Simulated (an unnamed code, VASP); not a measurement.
# TiTe2: VASP beside the unnamed code

Aim: how closely do two programs agree when they are given the same cell, functional and k mesh? The cell is taken from a series of runs on this material, whose earlier steps may have relaxed, scaled, displaced or heated it; both programs get it as it stands.

Method: plane waves, with VASP 6.6.1 beside it; PBE, in the unnamed code.

## (1) Set-up

The structure is trigonal, space group P-3m1 (No. 164). Conventional cell: a = 3.780 Å, b = 3.780 Å, c = 6.773 Å, α = 90.00°, β = 90.00°, γ = 120.00°. Nearest to Ti lie 6 Te at 2.78 Å. Nearest to Te lie 3 Ti at 2.78 Å. Farther neighbours and most contacts between anions are not listed.

## (2) VASP: zone-centre phonons, PBE

Second derivatives magnify differences that forces hide, and they need a tight electronic threshold.

Lines of VASP's logs that name or quote its potential files are left out.

INCAR

```
SYSTEM = TiTe2
PREC = Accurate
ENCUT = 500
EDIFF = 1E-08
NELM = 120
ISMEAR = 1
SIGMA = 0.2
LREAL = .FALSE.
ALGO = Normal
GGA = PE
NBANDS = 18
LASPH = .TRUE.
LORBIT = 11
LWAVE = .FALSE.
LCHARG = .FALSE.
ISIF = 2
IBRION = 8
GGA_COMPAT = .FALSE.
```

POSCAR

```
TiTe2
1.0
    3.7801021787      0.0000000000      0.0000000000
   -1.8900510893      3.2736645157      0.0000000000
    0.0000000000      0.0000000000      6.7728417163
Ti Te
1 2
Direct
    0.0000000000      0.0000000000      0.0000000000
    0.6666666667      0.3333333333      0.2541967521
    0.3333333333      0.6666666667      0.7458032479
```

KPOINTS

```
Automatic mesh
0
Gamma
6 6 3
0 0 0
```

Potentials, in the order of the species: Ti_sv and Te (PBE family, release 64).

The run is started by

```bash
$ mpirun -np 1 vasp_std
```

Numbers of over 12 decimals in the logs are rounded to 6 here.

Log:

```text
[banner, memory and clock lines left out]
running    1 mpi-ranks, on    1 nodes
 distrk:  each k-point on    1 cores,    1 groups
 distr:  one band on    1 cores,    1 groups

 POSCAR found type information on POSCAR TiTe
 POSCAR found :  2 types and       3 ions
 LDA part: xc-table for (Slater+PW92), standard interpolation
 POSCAR, INCAR and KPOINTS ok, starting setup
 FFT: planning ... GRIDC
 FFT: planning ... GRID_SOFT
 FFT: planning ... GRID
 WAVECAR not read
 entering main loop
       N       E                     dE             d eps       ncg     rms          rms(c)
DAV:   1     0.175916215896E+03    0.17592E+03   -0.10590E+04   612   0.120E+03
DAV:   2    -0.229049937690E+01   -0.17821E+03   -0.17472E+03   674   0.299E+02
DAV:   3    -0.179285355027E+02   -0.15638E+02   -0.15363E+02   962   0.837E+01
DAV:   4    -0.185152310693E+02   -0.58670E+00   -0.58509E+00   790   0.151E+01
DAV:   5    -0.185394327710E+02   -0.24202E-01   -0.24191E-01   914   0.288E+00    0.120E+01
DAV:   6    -0.187993237933E+02   -0.25989E+00   -0.41710E+01   692   0.401E+01    0.158E+01
DAV:   7    -0.165092334455E+02    0.22901E+01   -0.37647E+01   774   0.353E+01    0.571E+00
DAV:   8    -0.162170546800E+02    0.29218E+00   -0.14057E+00   708   0.843E+00    0.193E+00
DAV:   9    -0.162430191898E+02   -0.25965E-01   -0.49473E-01   796   0.460E+00    0.195E+00
DAV:  10    -0.162151747742E+02    0.27844E-01   -0.47258E-01   758   0.484E+00    0.102E+00
DAV:  11    -0.162061041013E+02    0.90707E-02   -0.34349E-02   716   0.138E+00    0.551E-01
DAV:  12    -0.162062020319E+02   -0.97931E-04   -0.92531E-04   716   0.223E-01    0.329E-01
DAV:  13    -0.162057912707E+02    0.41076E-03   -0.14054E-03   862   0.236E-01    0.124E-01
DAV:  14    -0.162057947075E+02   -0.34368E-05   -0.49927E-05   682   0.474E-02    0.557E-02
DAV:  15    -0.162057836731E+02    0.11034E-04   -0.12779E-05   832   0.249E-02    0.471E-02
DAV:  16    -0.162057751215E+02    0.85516E-05   -0.46945E-05   798   0.452E-02    0.625E-03
DAV:  17    -0.162057751867E+02   -0.65199E-07   -0.14185E-06   668   0.111E-02    0.201E-03
DAV:  18    -0.162057753966E+02   -0.20984E-06   -0.24483E-07   718   0.360E-03    0.250E-03
DAV:  19    -0.162057754716E+02   -0.75007E-07   -0.31704E-08   550   0.158E-03    0.703E-04
DAV:  20    -0.162057754388E+02    0.32767E-07   -0.66449E-09   380   0.536E-04    0.762E-04
DAV:  21    -0.162057754484E+02   -0.95806E-08   -0.15140E-09   370   0.228E-04
   1 F= -.16205775E+02 E0= -.16204701E+02  d E =-.322367E-02
 Linear response reoptimize wavefunctions to high precision
DAV:   1    -0.162057754492E+02   -0.77989E-09   -0.19937E-10   380   0.116E-04
DAV:   2    -0.162057754491E+02    0.66848E-10   -0.51587E-11   364   0.569E-05
 Linear response DOF=           4
 Linear response progress:
  Degree of freedom:   1/  4
       N       E                     dE             d eps       ncg     rms          rms(c)
RMM:   1    -0.756306070248E+00   -0.75631E+00    0.10902E+01  1243   0.136E+02
RMM:   2    -0.712031175737E+00    0.44275E-01   -0.43913E-01  2077   0.511E+00    0.196E-01
RMM:   3    -0.708238538790E+00    0.37926E-02   -0.23090E-02  2380   0.110E+00    0.995E-02
RMM:   4    -0.708394869532E+00   -0.15633E-03   -0.15380E-02  2746   0.478E-01    0.380E-02
RMM:   5    -0.709846787406E+00   -0.14519E-02   -0.76034E-04  2762   0.152E-01    0.151E-02
RMM:   6    -0.710160635558E+00   -0.31385E-03   -0.19394E-04  2863   0.651E-02    0.119E-02
RMM:   7    -0.710172593969E+00   -0.11958E-04   -0.44311E-05  2758   0.316E-02    0.256E-03
RMM:   8    -0.710132616189E+00    0.39978E-04   -0.20762E-05  3077   0.158E-02    0.137E-03
RMM:   9    -0.710167765159E+00   -0.35149E-04   -0.10610E-05  3006   0.783E-03    0.266E-04
RMM:  10    -0.710162974793E+00    0.47904E-05   -0.85976E-06  3093   0.453E-03    0.175E-04
RMM:  11    -0.710168019506E+00   -0.50447E-05   -0.80445E-06  3151   0.298E-03    0.672E-05
RMM:  12    -0.710170804458E+00   -0.27850E-05   -0.74097E-06  3177   0.213E-03    0.358E-05
RMM:  13    -0.710169982083E+00    0.82237E-06   -0.68189E-06  3213   0.167E-03    0.328E-05
RMM:  14    -0.710169980153E+00    0.19299E-08   -0.62073E-06  3305   0.139E-03    0.497E-05
RMM:  15    -0.710170386101E+00   -0.40595E-06   -0.57257E-06  3072   0.122E-03    0.513E-05
RMM:  16    -0.710170447333E+00   -0.61231E-07   -0.52179E-06  3252   0.109E-03    0.596E-05
RMM:  17    -0.710170500765E+00   -0.53432E-07   -0.48294E-06  3046   0.999E-04    0.647E-05
RMM:  18    -0.710170499214E+00    0.15508E-08   -0.44402E-06  3000   0.925E-04    0.679E-05
RMM:  19    -0.710170486665E+00    0.12549E-07   -0.41427E-06  2835   0.864E-04    0.690E-05
 first order change of Fermi-energy   0.34888E-03
 force on displaced ion       1 direction 1 :  -4.379   0.000   0.000
 Linear response progress:
  Degree of freedom:   2/  4
       N       E                     dE             d eps       ncg     rms          rms(c)
RMM:   1    -0.756622446375E+00   -0.75662E+00    0.18859E+01   624   0.140E+02
RMM:   2    -0.712451230099E+00    0.44171E-01   -0.34889E-01  1010   0.441E+00    0.218E-01
RMM:   3    -0.709567456475E+00    0.28838E-02   -0.27007E-02  1189   0.102E+00    0.112E-01
RMM:   4    -0.709921837074E+00   -0.35438E-03   -0.16980E-02  1282   0.437E-01    0.515E-02
RMM:   5    -0.710847966067E+00   -0.92613E-03   -0.56418E-04  1357   0.131E-01    0.277E-02
RMM:   6    -0.711343245557E+00   -0.49528E-03   -0.23962E-04  1264   0.667E-02    0.198E-02
RMM:   7    -0.711485963928E+00   -0.14272E-03   -0.54814E-05  1265   0.350E-02    0.296E-03
RMM:   8    -0.711425579869E+00    0.60384E-04   -0.36022E-05  1437   0.169E-02    0.124E-03
RMM:   9    -0.711443738248E+00   -0.18158E-04   -0.30887E-05  1452   0.887E-03    0.763E-04
RMM:  10    -0.711450430060E+00   -0.66918E-05   -0.23428E-05  1518   0.560E-03    0.622E-04
RMM:  11    -0.711471921415E+00   -0.21491E-04   -0.21202E-05  1273   0.446E-03    0.224E-04
RMM:  12    -0.711468544214E+00    0.33772E-05   -0.17270E-05  1421   0.346E-03    0.110E-04
RMM:  13    -0.711468074823E+00    0.46939E-06   -0.14005E-05  1508   0.294E-03    0.104E-04
RMM:  14    -0.711468390673E+00   -0.31585E-06   -0.13737E-05  1513   0.259E-03    0.160E-04
RMM:  15    -0.711466768099E+00    0.16226E-05   -0.10390E-05  1306   0.238E-03    0.154E-04
RMM:  16    -0.711466923975E+00   -0.15588E-06   -0.15852E-05  1371   0.216E-03    0.148E-04
RMM:  17    -0.711467258450E+00   -0.33447E-06   -0.13733E-05  1409   0.199E-03    0.151E-04
 first order change of Fermi-energy  -0.39605E-03
 force on displaced ion       1 direction 3 :  -0.000   0.000 -10.456
 Linear response progress:
  Degree of freedom:   3/  4
       N       E                     dE             d eps       ncg     rms          rms(c)
RMM:   1    -0.432268003188E-01   -0.43227E-01    0.16175E-02  4825   0.108E+00
RMM:   2    -0.420280751538E-01    0.11987E-02   -0.33931E-03  4045   0.322E-01    0.785E-02
RMM:   3    -0.421937285461E-01   -0.16565E-03   -0.81193E-04  4690   0.132E-01    0.444E-02
RMM:   4    -0.422760807466E-01   -0.82352E-04   -0.14460E-04  4969   0.477E-02    0.330E-02
RMM:   5    -0.424194079752E-01   -0.14333E-03   -0.37332E-05  4299   0.310E-02    0.346E-03
RMM:   6    -0.424135315091E-01    0.58765E-05   -0.98144E-06  4887   0.121E-02    0.214E-03
RMM:   7    -0.424138707486E-01   -0.33924E-06   -0.30662E-06  4865   0.585E-03    0.172E-03
RMM:   8    -0.424142704841E-01   -0.39974E-06   -0.11763E-06  4733   0.306E-03    0.533E-04
RMM:   9    -0.424142364854E-01    0.33999E-07   -0.49557E-07  5269   0.146E-03    0.191E-04
RMM:  10    -0.424139612124E-01    0.27527E-06   -0.25141E-07  5308   0.637E-04    0.706E-05
RMM:  11    -0.424139386776E-01    0.22535E-07   -0.23863E-07  5303   0.322E-04    0.254E-05
RMM:  12    -0.424138872102E-01    0.51467E-07   -0.52126E-08  5333   0.167E-04    0.100E-05
RMM:  13    -0.424138942119E-01   -0.70018E-08   -0.13227E-07  5289   0.914E-05    0.378E-06
RMM:  14    -0.424138819224E-01    0.12290E-07   -0.34622E-08  5468   0.501E-05    0.135E-06
RMM:  15    -0.424138833440E-01   -0.14216E-08   -0.50235E-08  5401   0.298E-05    0.939E-07
 first order change of Fermi-energy   0.23857E-04
 force on displaced ion       2 direction 1 :  -3.177   0.001   0.000
 Linear response progress:
  Degree of freedom:   4/  4
       N       E                     dE             d eps       ncg     rms          rms(c)
RMM:   1    -0.656592067490E-01   -0.65659E-01    0.37866E-02  1418   0.122E+00
RMM:   2    -0.639381600744E-01    0.17210E-02   -0.35313E-03  1265   0.333E-01    0.153E-01
RMM:   3    -0.643379583633E-01   -0.39980E-03   -0.13358E-03  1190   0.265E-01    0.173E-01
RMM:   4    -0.640243799564E-01    0.31358E-03   -0.63349E-04  1111   0.191E-01    0.579E-02
RMM:   5    -0.640634776199E-01   -0.39098E-04   -0.13350E-04  1404   0.631E-02    0.454E-02
RMM:   6    -0.641397551873E-01   -0.76278E-04   -0.24378E-05  1291   0.326E-02    0.577E-03
RMM:   7    -0.641467554637E-01   -0.70003E-05   -0.98035E-06  1462   0.149E-02    0.488E-03
RMM:   8    -0.641451718862E-01    0.15836E-05   -0.22209E-06  1467   0.630E-03    0.232E-03
RMM:   9    -0.641452389602E-01   -0.67074E-07   -0.35093E-06  1384   0.286E-03    0.127E-03
RMM:  10    -0.641456487152E-01   -0.40976E-06    0.55230E-07  1451   0.154E-03    0.452E-04
RMM:  11    -0.641460694003E-01   -0.42069E-06   -0.68764E-08  1493   0.727E-04    0.898E-05
RMM:  12    -0.641460194912E-01    0.49909E-07    0.97402E-08  1493   0.347E-04    0.594E-05
RMM:  13    -0.641460215032E-01   -0.20120E-08   -0.20442E-07  1554   0.174E-04    0.245E-05
RMM:  14    -0.641460095753E-01    0.11928E-07   -0.17129E-07  1519   0.858E-05    0.281E-05
RMM:  15    -0.641460186901E-01   -0.91148E-08   -0.77139E-08  1511   0.500E-05    0.120E-05
 first order change of Fermi-energy  -0.63007E-01
 force on displaced ion       2 direction 3 :  -0.000  -0.000  -6.869
 Linear response finished
```

OUTCAR, selected parts (step 2):

```text
ion  position               nearest neighbor table
   1  0.000  0.000  0.000-   2 2.78   3 2.78   2 2.78   3 2.78   2 2.78   3 2.78
   2  0.667  0.333  0.254-   1 2.78   1 2.78   1 2.78
   3  0.333  0.667  0.746-   1 2.78   1 2.78   1 2.78

  LATTYP: Found a hexagonal cell.
 ALAT       =     3.7801021787
 C/A-ratio  =     1.7917086354

 Subroutine GETGRP returns: Found 12 space group operations
 (whereof 12 operations were pure point group operations)

The static configuration has the point symmetry D_3d.

 Found     17 irreducible k-points:

   k-points           NKPTS =     17   k-points in BZ     NKDIM =     17   number of bands    NBANDS=     18

   dimension x,y,z NGX =    28 NGY =   28 NGZ =   50
   dimension x,y,z NGXF=    56 NGYF=   56 NGZF=  100

   ENCUT  =  500.0 eV  36.75 Ry    6.06 a.u.   6.89  6.89 12.35*2*pi/ulx,y,z

   NELECT =      24.0000    total number of electrons

 k-points in reciprocal lattice and weights: Automatic mesh
   0.00000000  0.00000000  0.00000000       0.009
   0.16666667  0.00000000  0.00000000       0.056
   0.33333333 -0.00000000  0.00000000       0.056
   0.50000000  0.00000000  0.00000000       0.028
   0.16666667  0.16666667  0.00000000       0.056
   0.33333333  0.16666667  0.00000000       0.111
   0.33333333  0.33333333  0.00000000       0.019
   0.00000000  0.00000000  0.33333333       0.019
   0.16666667  0.00000000  0.33333333       0.056
[...]
-0.16666667  0.50000000  0.33333333       0.111
   0.33333333  0.33333333  0.33333333       0.037

 average (electrostatic) potential at core
       1 -75.2862       2 -87.8177       3 -87.8177

  Total        0.1608573      0.1608573     -0.3474370      0.0000000      0.0000000      0.0000000
  in kB        3.0749834      3.0749834     -6.6416802      0.0000000      0.0000000      0.0000000
  external PRESSURE =      -0.1639045 kB  Pullay stress =       0.0000000 kB

  energy-cutoff  :      500.00
  volume of cell :       83.81
      direct lattice vectors                 reciprocal lattice vectors
     3.780102179  0.000000000  0.000000000     0.264543114  0.152734038  0.000000000
    -1.890051089  3.273664516  0.000000000     0.000000000  0.305468076  0.000000000
     0.000000000  0.000000000  6.772841716     0.000000000  0.000000000  0.147648512

 POSITION                                       TOTAL-FORCE (eV/Angst)
 -----------------------------------------------------------------------------------
      0.00000      0.00000      0.00000        -0.000000      0.000000      0.000000
      1.89005      1.09122      1.72163         0.000000      0.000000     -0.064807
     -0.00000      2.18244      5.05121        -0.000000     -0.000000      0.064807
 -----------------------------------------------------------------------------------
    total drift:                               -0.000000      0.000000      0.000000

 Eigenvectors and eigenvalues of the dynamical matrix
 ----------------------------------------------------

   1 f  =    7.956458 THz    49.991897 2PiTHz  265.398857 cm-1    32.905250 meV
             X         Y         Z           dx          dy          dz
      0.000000  0.000000  0.000000     0.000000    0.000000    0.918215
      1.890051  1.091222  1.721634     0.000000    0.000000   -0.280073
     -0.000000  2.182443  5.051207    -0.000000   -0.000000   -0.280073

   2 f  =    5.151443 THz    32.367470 2PiTHz  171.833639 cm-1    21.304646 meV
             X         Y         Z           dx          dy          dz
      0.000000  0.000000  0.000000     0.373860    0.838163    0.000000
      1.890051  1.091222  1.721634    -0.114392   -0.256456   -0.000000
     -0.000000  2.182443  5.051207    -0.114392   -0.256456    0.000000

   3 f  =    5.151443 THz    32.367470 2PiTHz  171.833639 cm-1    21.304646 meV
             X         Y         Z           dx          dy          dz
      0.000000  0.000000  0.000000    -0.838163    0.373860    0.000000
      1.890051  1.091222  1.721634     0.256456   -0.114392    0.000000
     -0.000000  2.182443  5.051207     0.256456   -0.114392   -0.000000

   4 f  =    4.047584 THz    25.431720 2PiTHz  135.012867 cm-1    16.739455 meV
             X         Y         Z           dx          dy          dz
      0.000000  0.000000  0.000000    -0.000000   -0.000000   -0.000000
      1.890051  1.091222  1.721634     0.000000    0.000000   -0.707107
     -0.000000  2.182443  5.051207    -0.000000    0.000000    0.707107

   5 f  =    2.825609 THz    17.753825 2PiTHz   94.252170 cm-1    11.685775 meV
             X         Y         Z           dx          dy          dz
      0.000000  0.000000  0.000000     0.000000   -0.000000   -0.000000
      1.890051  1.091222  1.721634    -0.288053   -0.645775   -0.000000
     -0.000000  2.182443  5.051207     0.288053    0.645775   -0.000000

   6 f  =    2.825609 THz    17.753825 2PiTHz   94.252170 cm-1    11.685775 meV
             X         Y         Z           dx          dy          dz
      0.000000  0.000000  0.000000    -0.000000    0.000000    0.000000
      1.890051  1.091222  1.721634    -0.645775    0.288053    0.000000
     -0.000000  2.182443  5.051207     0.645775   -0.288053    0.000000

   7 f/i=    0.001889 THz     0.011871 2PiTHz    0.063019 cm-1     0.007813 meV
             X         Y         Z           dx          dy          dz
      0.000000  0.000000  0.000000    -0.372861    0.136695   -0.000000
      1.890051  1.091222  1.721634    -0.609301    0.223377   -0.000000
     -0.000000  2.182443  5.051207    -0.609301    0.223377   -0.000000

   8 f/i=    0.001889 THz     0.011871 2PiTHz    0.063019 cm-1     0.007813 meV
             X         Y         Z           dx          dy          dz
      0.000000  0.000000  0.000000    -0.136695   -0.372861    0.000000
      1.890051  1.091222  1.721634    -0.223377   -0.609301    0.000000
     -0.000000  2.182443  5.051207    -0.223377   -0.609301    0.000000

   9 f/i=    0.011980 THz     0.075273 2PiTHz    0.399614 cm-1     0.049546 meV
             X         Y         Z           dx          dy          dz
      0.000000  0.000000  0.000000     0.000000   -0.000000   -0.396082
      1.890051  1.091222  1.721634     0.000000   -0.000000   -0.649276
     -0.000000  2.182443  5.051207     0.000000   -0.000000   -0.649276

 ELASTIC MODULI CONTR FROM IONIC RELAXATION (kBar)
 Direction    XX          YY          ZZ          XY          YZ          ZX
 --------------------------------------------------------------------------------
 XX        -219.5137   -130.1051   -352.8430     -0.0000   -140.8994     -0.0000
 YY        -130.1051   -219.5137   -352.8430     -0.0000    140.8994      0.0000
 ZZ        -352.8430   -352.8430   -712.1940     -0.0000     -0.0000      0.0000
 XY          -0.0000     -0.0000     -0.0000    -44.7043      0.0000   -119.5661
 YZ        -140.8994    140.8994     -0.0000      0.0000   -444.0881     -0.0000
 ZX          -0.0000      0.0000      0.0000   -119.5661     -0.0000   -319.7914
 --------------------------------------------------------------------------------
```

This run has no spin polarisation, so a moment on Ti, if there is one, isn't seen. Energies printed during the response cycles are not total energies of the cell. The k-mesh is coarse for a metal.

(Continued in part 2 of 2.)

[Lines on the potential files, build, host, timing and source positions are cut from VASP's logs without a mark.]

[Logs are printed without paths, hosts, clocks, repeated set-up lines and the standing remarks that a program may print on its own settings, such as how far it seeks lower states.]

[Hosts, paths, dates, database ids (printed as entryN), source tags and the programs' standing remarks are cut or masked in the printed files.]

[VASP runs that did not converge can be left out without a line of their own.]
